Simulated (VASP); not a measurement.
# RbH: from the relaxed cell to its vibrations, part 2 of 2

What lattice, stiffness and vibrations does RbH have at one level of theory? The starting structure is a measured crystal structure from the Crystallography Open Database. All runs use LDA.

VASP 6.6.1.

So far. Step 3 (Elastic constants): The elastic tensor has C11 = 35.8, C12 = 4.5, C44 = 7.6 GPa; its Hill averages are a bulk modulus of 14.9 and a shear modulus of 10.2 GPa. Step 4 (Modes of the relaxed cell): The zone-centre modes at 24.209 Å³ an atom are T1u 487.3 cm⁻¹.

## (5) Modes at 0.97 of that volume

Level of this step: LDA; plane waves and PAW (Rb_sv, H) (VASP).

Shape and positions were first relaxed at this volume, in a run that isn't shown.

The input, INCAR:

```
SYSTEM = RbH
PREC = Accurate
ENCUT = 500
EDIFF = 1E-08
NELM = 100
ISMEAR = 0
SIGMA = 0.03
LREAL = .FALSE.
ALGO = Normal
GGA = CA
NBANDS = 11
LORBIT = 11
LWAVE = .FALSE.
LCHARG = .FALSE.
KPAR = 4
IBRION = 8
LEPSILON = .TRUE.
LPEAD = .TRUE.
ISIF = 2
```

The input, POSCAR:

```
RbH
1.0
    0.0000000000      2.8636442791      2.8636442791
    2.8636442791      0.0000000000      2.8636442791
    2.8636442791      2.8636442791      0.0000000000
Rb H
1 1
Direct
    0.0000000000      0.0000000000      0.0000000000
    0.5000000000      0.5000000000      0.5000000000
```

The input, KPOINTS:

```
Automatic mesh
0
Gamma
12 12 12
0 0 0
```

Potentials, in the order of the species: Rb_sv and H (LDA family, release 64).

On the command line:

```
mpirun -np 4 vasp_std
```

Log:

```text
[... set-up lines as in an earlier step ...]
 entering main loop
       N       E                     dE             d eps       ncg     rms          rms(c)
DAV:   1     0.310534891045E+02    0.31053E+02   -0.44994E+03  1584   0.773E+02
DAV:   2    -0.397895429716E+01   -0.35032E+02   -0.33726E+02  1856   0.134E+02
DAV:   3    -0.563276019805E+01   -0.16538E+01   -0.16503E+01  2076   0.267E+01
DAV:   4    -0.568641448378E+01   -0.53654E-01   -0.53636E-01  2067   0.421E+00
[...]
DAV:  13    -0.496145542905E+01    0.58099E-06   -0.18478E-06  1788   0.559E-03    0.267E-03
DAV:  14    -0.496145540562E+01    0.23430E-07   -0.14579E-07  1813   0.139E-03    0.694E-04
DAV:  15    -0.496145540574E+01   -0.11994E-09   -0.50949E-09  1259   0.347E-04
   1 F= -.49614554E+01 E0= -.49614554E+01  d E =-.209752E-12
 Linear response reoptimize wavefunctions to high precision
DAV:   1    -0.496145540577E+01   -0.37971E-10   -0.27584E-10  1190   0.764E-05
 Linear response to external field (no local field effect), progress :
  Direction:   1
[...]
RMM:  13    -0.223629485637E+00    0.46969E-08    0.76135E-08  8247   0.343E-05    0.133E-06
 first order change of Fermi-energy   0.18559E-02
 force on displaced ion       1 direction 1 :  -0.958   0.000   0.000
 Born effective charge ion    1 direction 1 :   1.030   0.000   0.000
 Linear response progress:
  Degree of freedom:   2/  2
       N       E                     dE             d eps       ncg     rms          rms(c)
RMM:   1    -0.154627009073E-01   -0.15463E-01   -0.85982E-03  7349   0.337E-01
RMM:   2    -0.152872509990E-01    0.17545E-03   -0.32577E-04  6378   0.680E-02    0.780E-02
RMM:   3    -0.156142980817E-01   -0.32705E-03   -0.10605E-04  6366   0.355E-02    0.442E-02
RMM:   4    -0.163012873006E-01   -0.68699E-03   -0.92073E-05  5892   0.351E-02    0.291E-03
[...]
RMM:  10    -0.163319037223E-01    0.46785E-08   -0.13477E-07  8553   0.767E-05    0.915E-06
RMM:  11    -0.163318383179E-01    0.65404E-07    0.40914E-08  8530   0.392E-05    0.650E-07
RMM:  12    -0.163318382750E-01    0.42821E-10   -0.53992E-08  8098   0.179E-05    0.774E-07
 first order change of Fermi-energy  -0.62179E-04
 force on displaced ion       2 direction 1 :  -0.958   0.000   0.000
 Born effective charge ion    2 direction 1 :  -1.030   0.000   0.000
 Born effective charges drift removed
 Linear response finished
```

Elapsed: 98 s, on 4 MPI ranks of Intel Xeon 6975P-C (Granite Rapids), shared host; peak memory 1.8 GiB.

From OUTCAR (step 5):

```text
  Total        0.1410556      0.1410556      0.1410556      0.0000000     -0.0000000      0.0000000
  in kB        4.8118681      4.8118681      4.8118681      0.0000000     -0.0000000      0.0000000
  external PRESSURE =       4.8118681 kB  Pullay stress =       0.0000000 kB

 POSITION                                       TOTAL-FORCE (eV/Angst)
 -----------------------------------------------------------------------------------
      0.00000      0.00000      0.00000        -0.000000      0.000000     -0.000000
      2.86364      2.86364      2.86364         0.000000     -0.000000      0.000000
 -----------------------------------------------------------------------------------
    total drift:                               -0.000000      0.000000      0.000000

 MACROSCOPIC STATIC DIELECTRIC TENSOR (including local field effects in DFT)
 ------------------------------------------------------
           3.181353     0.000000     0.000000
           0.000000     3.181353    -0.000000
           0.000000     0.000000     3.181353
 ------------------------------------------------------

 MACROSCOPIC STATIC DIELECTRIC TENSOR IONIC CONTRIBUTION
 ------------------------------------------------------
           4.263391    -0.000000    -0.000000
          -0.000000     4.263391     0.000000
          -0.000000     0.000000     4.263391
 ------------------------------------------------------

[... 1 part as in an earlier step ...]

[... 1 further part left out ...]
```

The zone-centre modes at 23.483 Å³ an atom are T1u 513.4 cm⁻¹.

## (6) Modes at 1.03 of that volume

Shape and positions were first relaxed at this volume, in a run that isn't shown.

INCAR is that of step 5.

The input, POSCAR:

```
RbH
1.0
    0.0000000000      2.9215112693      2.9215112693
    2.9215112693      0.0000000000      2.9215112693
    2.9215112693      2.9215112693      0.0000000000
Rb H
1 1
Direct
    0.0000000000      0.0000000000      0.0000000000
    0.5000000000      0.5000000000      0.5000000000
```

KPOINTS is that of step 5.

On the command line:

```
mpirun -np 4 vasp_std
```

Log:

```text
[... set-up lines as in an earlier step ...]
 entering main loop
       N       E                     dE             d eps       ncg     rms          rms(c)
DAV:   1     0.302612138262E+02    0.30261E+02   -0.44893E+03  1584   0.762E+02
DAV:   2    -0.393631213421E+01   -0.34198E+02   -0.32943E+02  1862   0.133E+02
DAV:   3    -0.561753568041E+01   -0.16812E+01   -0.16782E+01  2174   0.268E+01
DAV:   4    -0.566701837532E+01   -0.49483E-01   -0.49471E-01  2036   0.382E+00
[...]
DAV:  13    -0.496254844664E+01    0.26427E-06   -0.12972E-06  1858   0.404E-03    0.303E-03
DAV:  14    -0.496254841613E+01    0.30511E-07   -0.17871E-07  1840   0.162E-03    0.134E-03
DAV:  15    -0.496254841653E+01   -0.39608E-09   -0.86632E-09  1550   0.479E-04
   1 F= -.49625484E+01 E0= -.49625484E+01  d E =-.299992E-27
 Linear response reoptimize wavefunctions to high precision
DAV:   1    -0.496254841657E+01   -0.46498E-10   -0.14282E-10  1220   0.708E-05
 Linear response to external field (no local field effect), progress :
  Direction:   1
[...]
RMM:  13    -0.224983129545E+00    0.10787E-08    0.75680E-08  8304   0.334E-05    0.810E-07
 first order change of Fermi-energy  -0.20404E-03
 force on displaced ion       1 direction 1 :  -0.775   0.000   0.000
 Born effective charge ion    1 direction 1 :   1.032   0.000   0.000
 Linear response progress:
  Degree of freedom:   2/  2
       N       E                     dE             d eps       ncg     rms          rms(c)
RMM:   1    -0.153314329482E-01   -0.15331E-01   -0.85937E-03  7247   0.326E-01
RMM:   2    -0.151358022338E-01    0.19563E-03   -0.32448E-04  6355   0.665E-02    0.744E-02
RMM:   3    -0.154557780824E-01   -0.31998E-03   -0.98725E-05  6383   0.336E-02    0.422E-02
RMM:   4    -0.161243657601E-01   -0.66859E-03   -0.88844E-05  5921   0.337E-02    0.281E-03
[...]
RMM:  10    -0.161517572818E-01    0.23762E-07   -0.68568E-08  8623   0.804E-05    0.978E-06
RMM:  11    -0.161516901386E-01    0.67143E-07    0.98117E-09  8542   0.418E-05    0.736E-07
RMM:  12    -0.161516879782E-01    0.21604E-08   -0.24744E-08  8129   0.192E-05    0.988E-07
 first order change of Fermi-energy   0.92876E-03
 force on displaced ion       2 direction 1 :  -0.776   0.000   0.000
 Born effective charge ion    2 direction 1 :  -1.032   0.000   0.000
 Born effective charges drift removed
 Linear response finished
```

Wall time 94 s (4 MPI ranks); peak memory 1.9 GiB.

OUTCAR, selected parts (step 6):

```text
  Total       -0.1297642     -0.1297642     -0.1297642     -0.0000000     -0.0000000     -0.0000000
  in kB       -4.1688150     -4.1688150     -4.1688150     -0.0000000     -0.0000000     -0.0000000
  external PRESSURE =      -4.1688150 kB  Pullay stress =       0.0000000 kB

 POSITION                                       TOTAL-FORCE (eV/Angst)
 -----------------------------------------------------------------------------------
      0.00000      0.00000      0.00000         0.000000     -0.000000      0.000000
      2.92151      2.92151      2.92151        -0.000000      0.000000     -0.000000
 -----------------------------------------------------------------------------------
    total drift:                               -0.000000      0.000000      0.000000

 MACROSCOPIC STATIC DIELECTRIC TENSOR (including local field effects in DFT)
 ------------------------------------------------------
           3.102632    -0.000000    -0.000000
           0.000000     3.102632    -0.000000
           0.000000     0.000000     3.102632
 ------------------------------------------------------

 MACROSCOPIC STATIC DIELECTRIC TENSOR IONIC CONTRIBUTION
 ------------------------------------------------------
           4.982959    -0.000000    -0.000000
          -0.000000     4.982959     0.000000
          -0.000000     0.000000     4.982959
 ------------------------------------------------------

[... 1 part as in an earlier step ...]

[... 1 further part left out ...]
```

The zone-centre modes at 24.936 Å³ an atom are T1u 462.0 cm⁻¹.

## (7) Comparison

| run | volume (Å³/atom) | T1u | core minutes |
| --- | --- | --- | --- |
| relaxation | 24.209 | - | 0.133 |
| elastic constants | 24.209 | - | 5.67 |
| modes of the relaxed cell | 24.209 | 487.3 | 6.53 |
| modes at 0.97 of that volume | 23.483 | 513.4 | 6.53 |
| modes at 1.03 of that volume | 24.936 | 462.0 | 6.27 |

Modes are in cm⁻¹, degenerate ones as one, matched by symmetry and order. A number in brackets counts the listed modes of one symmetry from the lowest. The symmetry labels come from an automatic analysis and can be wrong where levels nearly coincide. Core minutes are wall time times ranks of the run shown, on a shared host.

## (8) What came out

```
relaxed volume                : 24.21 Å³/atom
bulk modulus from two volumes : 15.2 GPa
Hill shear modulus            : 10.2 GPa
mode T1u                      : 487.3 cm⁻¹
Grüneisen parameter of T1u    : 1.76
```

**Reading.** At the LDA level RbH relaxes to 24.21 Å³ an atom. The bulk modulus is 15.2 GPa from the pressures at two volumes and 14.9 GPa as the Hill average of the elastic tensor, so the two routes agree. The mode Grüneisen parameters, from the cells at 0.97 and 1.03 of the volume, come to 1.76 (T1u). The dielectric constants and Born charges in the logs aren't compared here; at a small gap they can be far off, and in a run without a gap they mean nothing. The frequencies are harmonic, and the splitting of polar modes by their long-range field is left out. All values are for a static lattice. Further runs on this material are not shown.

[Lines on the potential files, build, host, timing and source positions are cut from VASP's logs without a mark.]

[Logs are printed without paths, hosts, clocks, repeated set-up lines and the standing remarks that a program may print on its own settings, such as how far it seeks lower states.]

[Hosts, paths, dates, database ids (printed as entryN), source tags and the programs' standing remarks are cut or masked in the printed files.]
